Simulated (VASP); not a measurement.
# LuZn (P4mm) in VASP: single point with r2SCAN+D3(BJ)

Aim: the single point of LuZn with r2SCAN+D3(BJ).

All numbers are computed with VASP 6.6.1; they aren't measurements. Logs are shortened: lines on timing, memory, paths and dates and some standing lists are left out, and cuts for length are marked.

## Step 1: The cell of the first run

Symmetry: P4mm, No. 99, tetragonal system. The conventional cell has a = 3.491 Å, b = 3.491 Å, c = 3.491 Å, α = 90.00°, β = 90.00°, γ = 90.00°. Lu (site symmetry 4mm) has 8 Zn at 2.99 to 3.05 Å and 6 Lu at 3.49 Å within 3.9 Å. Zn (site symmetry 4mm) has 8 Lu at 2.99 to 3.05 Å and 6 Zn at 3.49 Å within 3.9 Å.

## Step 2: Single point, r2SCAN+D3(BJ)

Contents of POSCAR:

```
LuZn
1.0
    3.4910000000      0.0000000000      0.0000000000
    0.0000000000      3.4910000000      0.0000000000
    0.0000000000      0.0000000000      3.4910000000
Lu Zn
1 1
Direct
    0.0000000000      0.0150000000      0.0000000000
    0.5000000000      0.5000000000      0.5000000000
```

Contents of INCAR.step1:

```
  PREC = Accurate
  ENCUT = 660
  ISMEAR = 1
  SIGMA = 0.1
  LREAL = F
  LASPH = T
  NELM = 120
  NBANDS = 26
  GGA = PE
  ALGO = Normal
  EDIFF = 1E-5
  LWAVE = T
  LCHARG = F
  GGA_COMPAT = F
```

Contents of INCAR.step2:

```
  PREC = Accurate
  ENCUT = 660
  EDIFF = 1E-6
  ISMEAR = 1
  SIGMA = 0.1
  LREAL = F
  LASPH = T
  NELM = 120
  ALGO = Normal
  ISIF = 2
  LWAVE = F
  LCHARG = F
  METAGGA = R2SCAN
  LMIXTAU = T
  IVDW = 12
  VDW_S6 = 1.0
  VDW_S8 = 0.78981345
  VDW_A1 = 0.49484001
  VDW_A2 = 5.73083694
  NBANDS = 26
  ISTART = 1
  GGA_COMPAT = F
```

Contents of KPOINTS:

```
Automatic mesh
0
Gamma
  5 5 5
```

Potentials or basis: VASP PAW PBE potentials, release 64 (Lu, Zn).

Launch:

```sh
$ cat potpaw_PBE.64/Lu/POTCAR potpaw_PBE.64/Zn/POTCAR > POTCAR
$ cp INCAR.step1 INCAR
$ mpirun -np 1 vasp_std > vasp.out
$ cp INCAR.step2 INCAR
$ mpirun -np 1 vasp_std > vasp.out
```

OUTCAR:

```text
PREC = Accurate
   ENCUT = 660
   EDIFF = 1E-6
   ISMEAR = 1
   LREAL = F
   LASPH = T
   NELM = 120
   ISIF = 2
   METAGGA = R2SCAN
   IVDW = 12
   ISTART = 1
 IVDW          = 12

 ion  position               nearest neighbor table
   1  0.000  0.015  0.000-   2 2.99   2 2.99   2 2.99   2 2.99   2 3.05   2 3.05   2 3.05   2 3.05

   2  0.500  0.500  0.500-   1 2.99   1 2.99   1 2.99   1 2.99   1 3.05   1 3.05   1 3.05   1 3.05

  LATTYP: Found a simple cubic cell.
 ALAT       =     3.4910000000

  Lattice vectors:

 A1 = (   3.4910000000,   0.0000000000,   0.0000000000)
 A2 = (   0.0000000000,   3.4910000000,   0.0000000000)
 A3 = (   0.0000000000,   0.0000000000,   3.4910000000)

Analysis of symmetry for initial positions (statically):
=====================================================================
 Subroutine PRICEL returns:
 Original cell was already a primitive cell.

 Routine SETGRP: Setting up the symmetry group for a
 simple cubic supercell.

 Subroutine GETGRP returns: Found  8 space group operations
 (whereof  8 operations were pure point group operations)
 out of a pool of 48 trial point group operations.

The static configuration has the point symmetry C_4v.

Analysis of symmetry for dynamics (positions and initial velocities):
=====================================================================
 Subroutine PRICEL returns:
 Original cell was already a primitive cell.

 Routine SETGRP: Setting up the symmetry group for a
 simple cubic supercell.

 Subroutine GETGRP returns: Found  8 space group operations
 (whereof  8 operations were pure point group operations)
 out of a pool of 48 trial point group operations.

The dynamic configuration has the point symmetry C_4v.

 Subroutine INISYM returns: Found  8 space group operations
 (whereof  8 operations are pure point group operations),
 and found     1 'primitive' translations

----------------------------------------------------------------------------------------

                                     Primitive cell

  volume of cell :      42.5451

  direct lattice vectors                    reciprocal lattice vectors
     3.491000000  0.000000000  0.000000000     0.286450874  0.000000000  0.000000000
     0.000000000  3.491000000  0.000000000     0.000000000  0.286450874  0.000000000
     0.000000000  0.000000000  3.491000000     0.000000000  0.000000000  0.286450874

  length of vectors
     3.491000000  3.491000000  3.491000000     0.286450874  0.286450874  0.286450874

  position of ions in fractional coordinates (direct lattice)
     0.000000000  0.015000000  0.000000000
     0.500000000  0.500000000  0.500000000

  ion indices of the primitive-cell ions
   primitive index   ion index
                 1           1
                 2           2

----------------------------------------------------------------------------------------

 KPOINTS: Automatic mesh

Automatic generation of k-mesh.
 Grid dimensions read from file:
 generate k-points for:    5    5    5

 Generating k-lattice:

  Cartesian coordinates                     Fractional coordinates (reciprocal lattice)
     0.057290175  0.000000000  0.000000000     0.200000000  0.000000000  0.000000000
     0.000000000  0.057290175  0.000000000     0.000000000  0.200000000  0.000000000
     0.000000000  0.000000000  0.057290175     0.000000000  0.000000000  0.200000000

  Length of vectors
     0.057290175  0.057290175  0.057290175

  Shift w.r.t. Gamma in fractional coordinates (k-lattice)
     0.000000000  0.000000000  0.000000000

 Subroutine IBZKPT returns following result:
 ===========================================

 Found     18 irreducible k-points:

 Following reciprocal coordinates:
            Coordinates               Weight
  0.000000  0.000000  0.000000      1.000000
  0.200000  0.000000  0.000000      4.000000
  0.000000  0.200000  0.000000      2.000000
  0.400000  0.000000  0.000000      4.000000
  0.000000  0.400000  0.000000      2.000000
  0.200000  0.200000  0.000000      8.000000
[... 10 lines left out ...]
  0.400000  0.200000  0.400000      8.000000
  0.400000  0.400000  0.400000      8.000000
   k-points           NKPTS =     18   k-points in BZ     NKDIM =     18   number of bands    NBANDS=     26
   number of dos      NEDOS =    301   number of ions     NIONS =      2
   total plane-waves  NPLWV =  27000
   dimension x,y,z NGX =    30 NGY =   30 NGZ =   30
   dimension x,y,z NGXF=    60 NGYF=   60 NGZF=   60
   ions per type =               1   1
   NGX,Y,Z   is equivalent  to a cutoff of  14.29, 14.29, 14.29 a.u.
   NGXF,Y,Z  is equivalent  to a cutoff of  28.57, 28.57, 28.57 a.u.
 SYSTEM =  unknown system
   PREC   = accura    normal or accurate (medium, high low for compatibility)
   ISTART =      1    job   : 0-new  1-cont  2-samecut
   ICHARG =      0    charge: 1-file 2-atom 10-const
   ISPIN  =      1    spin polarized calculation?
   LNONCOLLINEAR =      F non collinear calculations
   LSORBIT =      F    spin-orbit coupling
   LASPH  =      T    aspherical Exc in radial PAW
   ENCUT  =  660.0 eV  48.51 Ry    6.96 a.u.   7.31  7.31  7.31*2*pi/ulx,y,z
   NELM   =    120;   NELMIN=  2; NELMDL=  0     # of ELM steps
   EDIFF  = 0.1E-05   stopping-criterion for ELM
   LREAL  =      F    real-space projection
   EDIFFG = 0.1E-04   stopping-criterion for IOM
   NSW    =      0    number of steps for IOM
   IBRION =     -1    ionic relax: 0-MD 1-quasi-New 2-CG
   NFREE  =      0    steps in history (QN), initial steepest desc. (CG)
   ISIF   =      2    stress and relaxation
   ISYM   =      2    0-nonsym 1-usesym 2-fastsym
   POTIM  = 0.5000    time-step for ionic-motion
   TEBEG  =    0.0;   TEEND  =   0.0 temperature during run
   PSTRESS=    0.0 pullay stress
   NELECT =      37.0000    total number of electrons
   NUPDOWN=      -1.0000    fix difference up-down
   EMIN   =  10.00;   EMAX   =-10.00  energy-range for DOS
   EFERMI =   0.00;   METHOD = LEGACY
   ISMEAR =     1;   SIGMA  =   0.10  broadening in eV -4-tet -1-fermi 0-gaus
   EFERMI_NEDOS =   21; number of points for ismear=-14 and -15
   IALGO  =     38    algorithm
   IMIX   =      4    mixing-type and parameters
     AMIX     =   0.40;   BMIX     =  1.00
     AMIX_MAG =   1.60;   BMIX_MAG =  1.00
  volume/ion in A,a.u.               =      21.27       143.55
  Fermi-wavevector in a.u.,A,eV,Ry     =   1.562640  2.952961 33.223294  2.441843
  Thomas-Fermi vector in A             =   2.665529
   LORBIT       =      0    0 simple, 1 ext, 2 COOP (PROOUT), +10 PAW based schemes
   METAGGA = R2SCAN    functional components
   LHFCALC =     F    Hartree Fock is set to
   AEXX    =    0.0000 exact exchange contribution
   IVDW    =    12    specifies the selected vdW correction
   LEPSILON=     F    determine dielectric tensor
   LRPA    =     F    only Hartree local field effects (RPA)
 non-spin polarized calculation
 Methfessel and Paxton  Order N= 1 SIGMA  =   0.10
  energy-cutoff  :      660.00
  volume of cell :       42.55
 maximum number of plane-waves:      1651
 NGX is ok and might be reduce to    30
   NGX = 15   NGY = 15   NGZ = 15

 number of electron      37.0000020 magnetization

 Free energy of the ion-electron system (eV)
  ---------------------------------------------------
  ext. energy  EPLUGINS =         0.00000000
  ---------------------------------------------------
  free energy    TOTEN  =       -47.68256196 eV

  energy without entropy =      -47.68289825  energy(sigma->0) =      -47.68267406

 E-fermi :   2.6387     XC(G=0): -12.2158

 val. band max:        2.5814480270   @ k =   0.2000   0.2000   0.2000
 cond. band min:       2.7118608236   @ k =   0.4000   0.2000   0.2000
 fundamental gap:      0.1304127966
 Fermi energy:         2.6386625743

 k-point     1 :       0.0000    0.0000    0.0000
  band No.  band energies     occupation
      1     -55.5416      2.00000
      2     -25.4397      2.00000
      3     -25.4397      2.00000
      4     -25.4396      2.00000
      5      -5.7178      2.00000
      6      -4.9780      2.00000
[... 18 lines left out ...]
     25       7.9381      0.00000
     26      11.9517      0.00000

 k-point     2 :       0.2000    0.0000    0.0000
  band No.  band energies     occupation
      1     -55.5384      2.00000
      2     -25.5301      2.00000
      3     -25.4320      2.00000
      4     -25.4320      2.00000
      5      -5.0976      2.00000
      6      -4.9540      2.00000
[... 18 lines left out ...]
     25      10.2092      0.00000
     26      13.4713      0.00000

 k-point     3 :       0.0000    0.2000    0.0000
  band No.  band energies     occupation
      1     -55.5384      2.00000
      2     -25.5300      2.00000
      3     -25.4320      2.00000
      4     -25.4320      2.00000
      5      -5.0985      2.00000
      6      -4.9550      2.00000
[... 18 lines left out ...]
     25      10.2029      0.00000
     26      13.4809      0.00000

 k-point     4 :       0.4000    0.0000    0.0000
  band No.  band energies     occupation
      1     -55.5332      2.00000
      2     -25.6729      2.00000
      3     -25.4196      2.00000
      4     -25.4195      2.00000
      5      -4.9172      2.00000
      6      -4.8196      2.00000
[... 18 lines left out ...]
     25      12.8749      0.00000
     26      12.8758      0.00000
[... 322 lines left out ...]
      1     -55.5220      2.00000
      2     -25.6310      2.00000
      3     -25.6284      2.00000
      4     -25.4816      2.00000
      5      -4.9361      2.00000
      6      -4.8284      2.00000
[... 18 lines left out ...]
     25      10.6787      0.00000
     26      13.0901      0.00000

 k-point    17 :       0.4000    0.2000    0.4000
  band No.  band energies     occupation
      1     -55.5220      2.00000
      2     -25.6311      2.00000
      3     -25.6285      2.00000
      4     -25.4815      2.00000
      5      -4.9364      2.00000
      6      -4.8275      2.00000
[... 18 lines left out ...]
     25      10.6806      0.00000
     26      13.0933      0.00000

 k-point    18 :       0.4000    0.4000    0.4000
  band No.  band energies     occupation
      1     -55.5170      2.00000
      2     -25.6146      2.00000
      3     -25.6119      2.00000
      4     -25.6118      2.00000
      5      -4.8865      2.00000
      6      -4.8520      2.00000
[... 18 lines left out ...]
     25      10.6331      0.00000
     26      12.4632      0.00000

------------------------ aborting loop because EDIFF is reached ----------------------------------------

 Edisp (eV)   -0.36296

 E8    (eV) :    -0.1407

  FORCE on cell =-STRESS in cart. coord.  units (eV):
  Direction    XX          YY          ZZ          XY          YZ          ZX
  --------------------------------------------------------------------------------------
  -------------------------------------------------------------------------------------
  Total      -0.62548    -0.63201    -0.62548     0.00000     0.00000     0.00000
  in kB     -23.55453   -23.80030   -23.55453     0.00000     0.00000     0.00000
  external pressure =      -23.64 kB  Pullay stress =        0.00 kB

 VOLUME and BASIS-vectors are now :
 -----------------------------------------------------------------------------
  energy-cutoff  :      660.00
  volume of cell :       42.55
      direct lattice vectors                 reciprocal lattice vectors
     3.491000000  0.000000000  0.000000000     0.286450874  0.000000000  0.000000000
     0.000000000  3.491000000  0.000000000     0.000000000  0.286450874  0.000000000
     0.000000000  0.000000000  3.491000000     0.000000000  0.000000000  0.286450874

 POSITION                                       TOTAL-FORCE (eV/Angst)
 -----------------------------------------------------------------------------------
      0.00000      0.05237      0.00000         0.000000     -0.154314     -0.000000
      1.74550      1.74550      1.74550         0.000000      0.154314      0.000000
 -----------------------------------------------------------------------------------
    total drift:                                0.000000      0.016888     -0.000002

  FREE ENERGIE OF THE ION-ELECTRON SYSTEM (eV)
  ---------------------------------------------------
  free  energy   TOTEN  =       -48.0455251828 eV

  energy  without entropy=      -48.0458614733  energy(sigma->0) =      -48.04563728
```

It took 3.9 min on 1 thread of Intel Xeon (Emerald Rapids), shared host; peak memory 0.21 GiB.

What came out:

- Free energy: -48.0455 eV
- Pressure: -2.4 GPa
- Largest force: 0.154 eV/Å
- Band gap on the k mesh: zero (an odd number of electrons rules out a gap without spin polarisation)
- Dispersion energy per atom: -0.181 eV

Forces in eV/Å, atoms in the order of the input:
```
Lu   0.000 -0.154  0.000
Zn   0.000  0.154  0.000
```

Levels at points of the mesh, in eV from the Fermi level:
```csv
k point,band 14,band 15,band 16,band 17,band 18,band 19,band 20,band 21,band 22,band 23
"(0.00, 0.00, 0.00)",-5.38,-5.38,-5.38,-5.37,0.16,0.17,4.99,4.99,5.03,5.28
```

Caveat: the PAW data sets were made with another functional, which shifts forces and pressure a little; spin-orbit coupling is left out, which moves the levels of the heavy elements.

The gap in the log of VASP goes by the Fermi energy; the results here count the filled bands.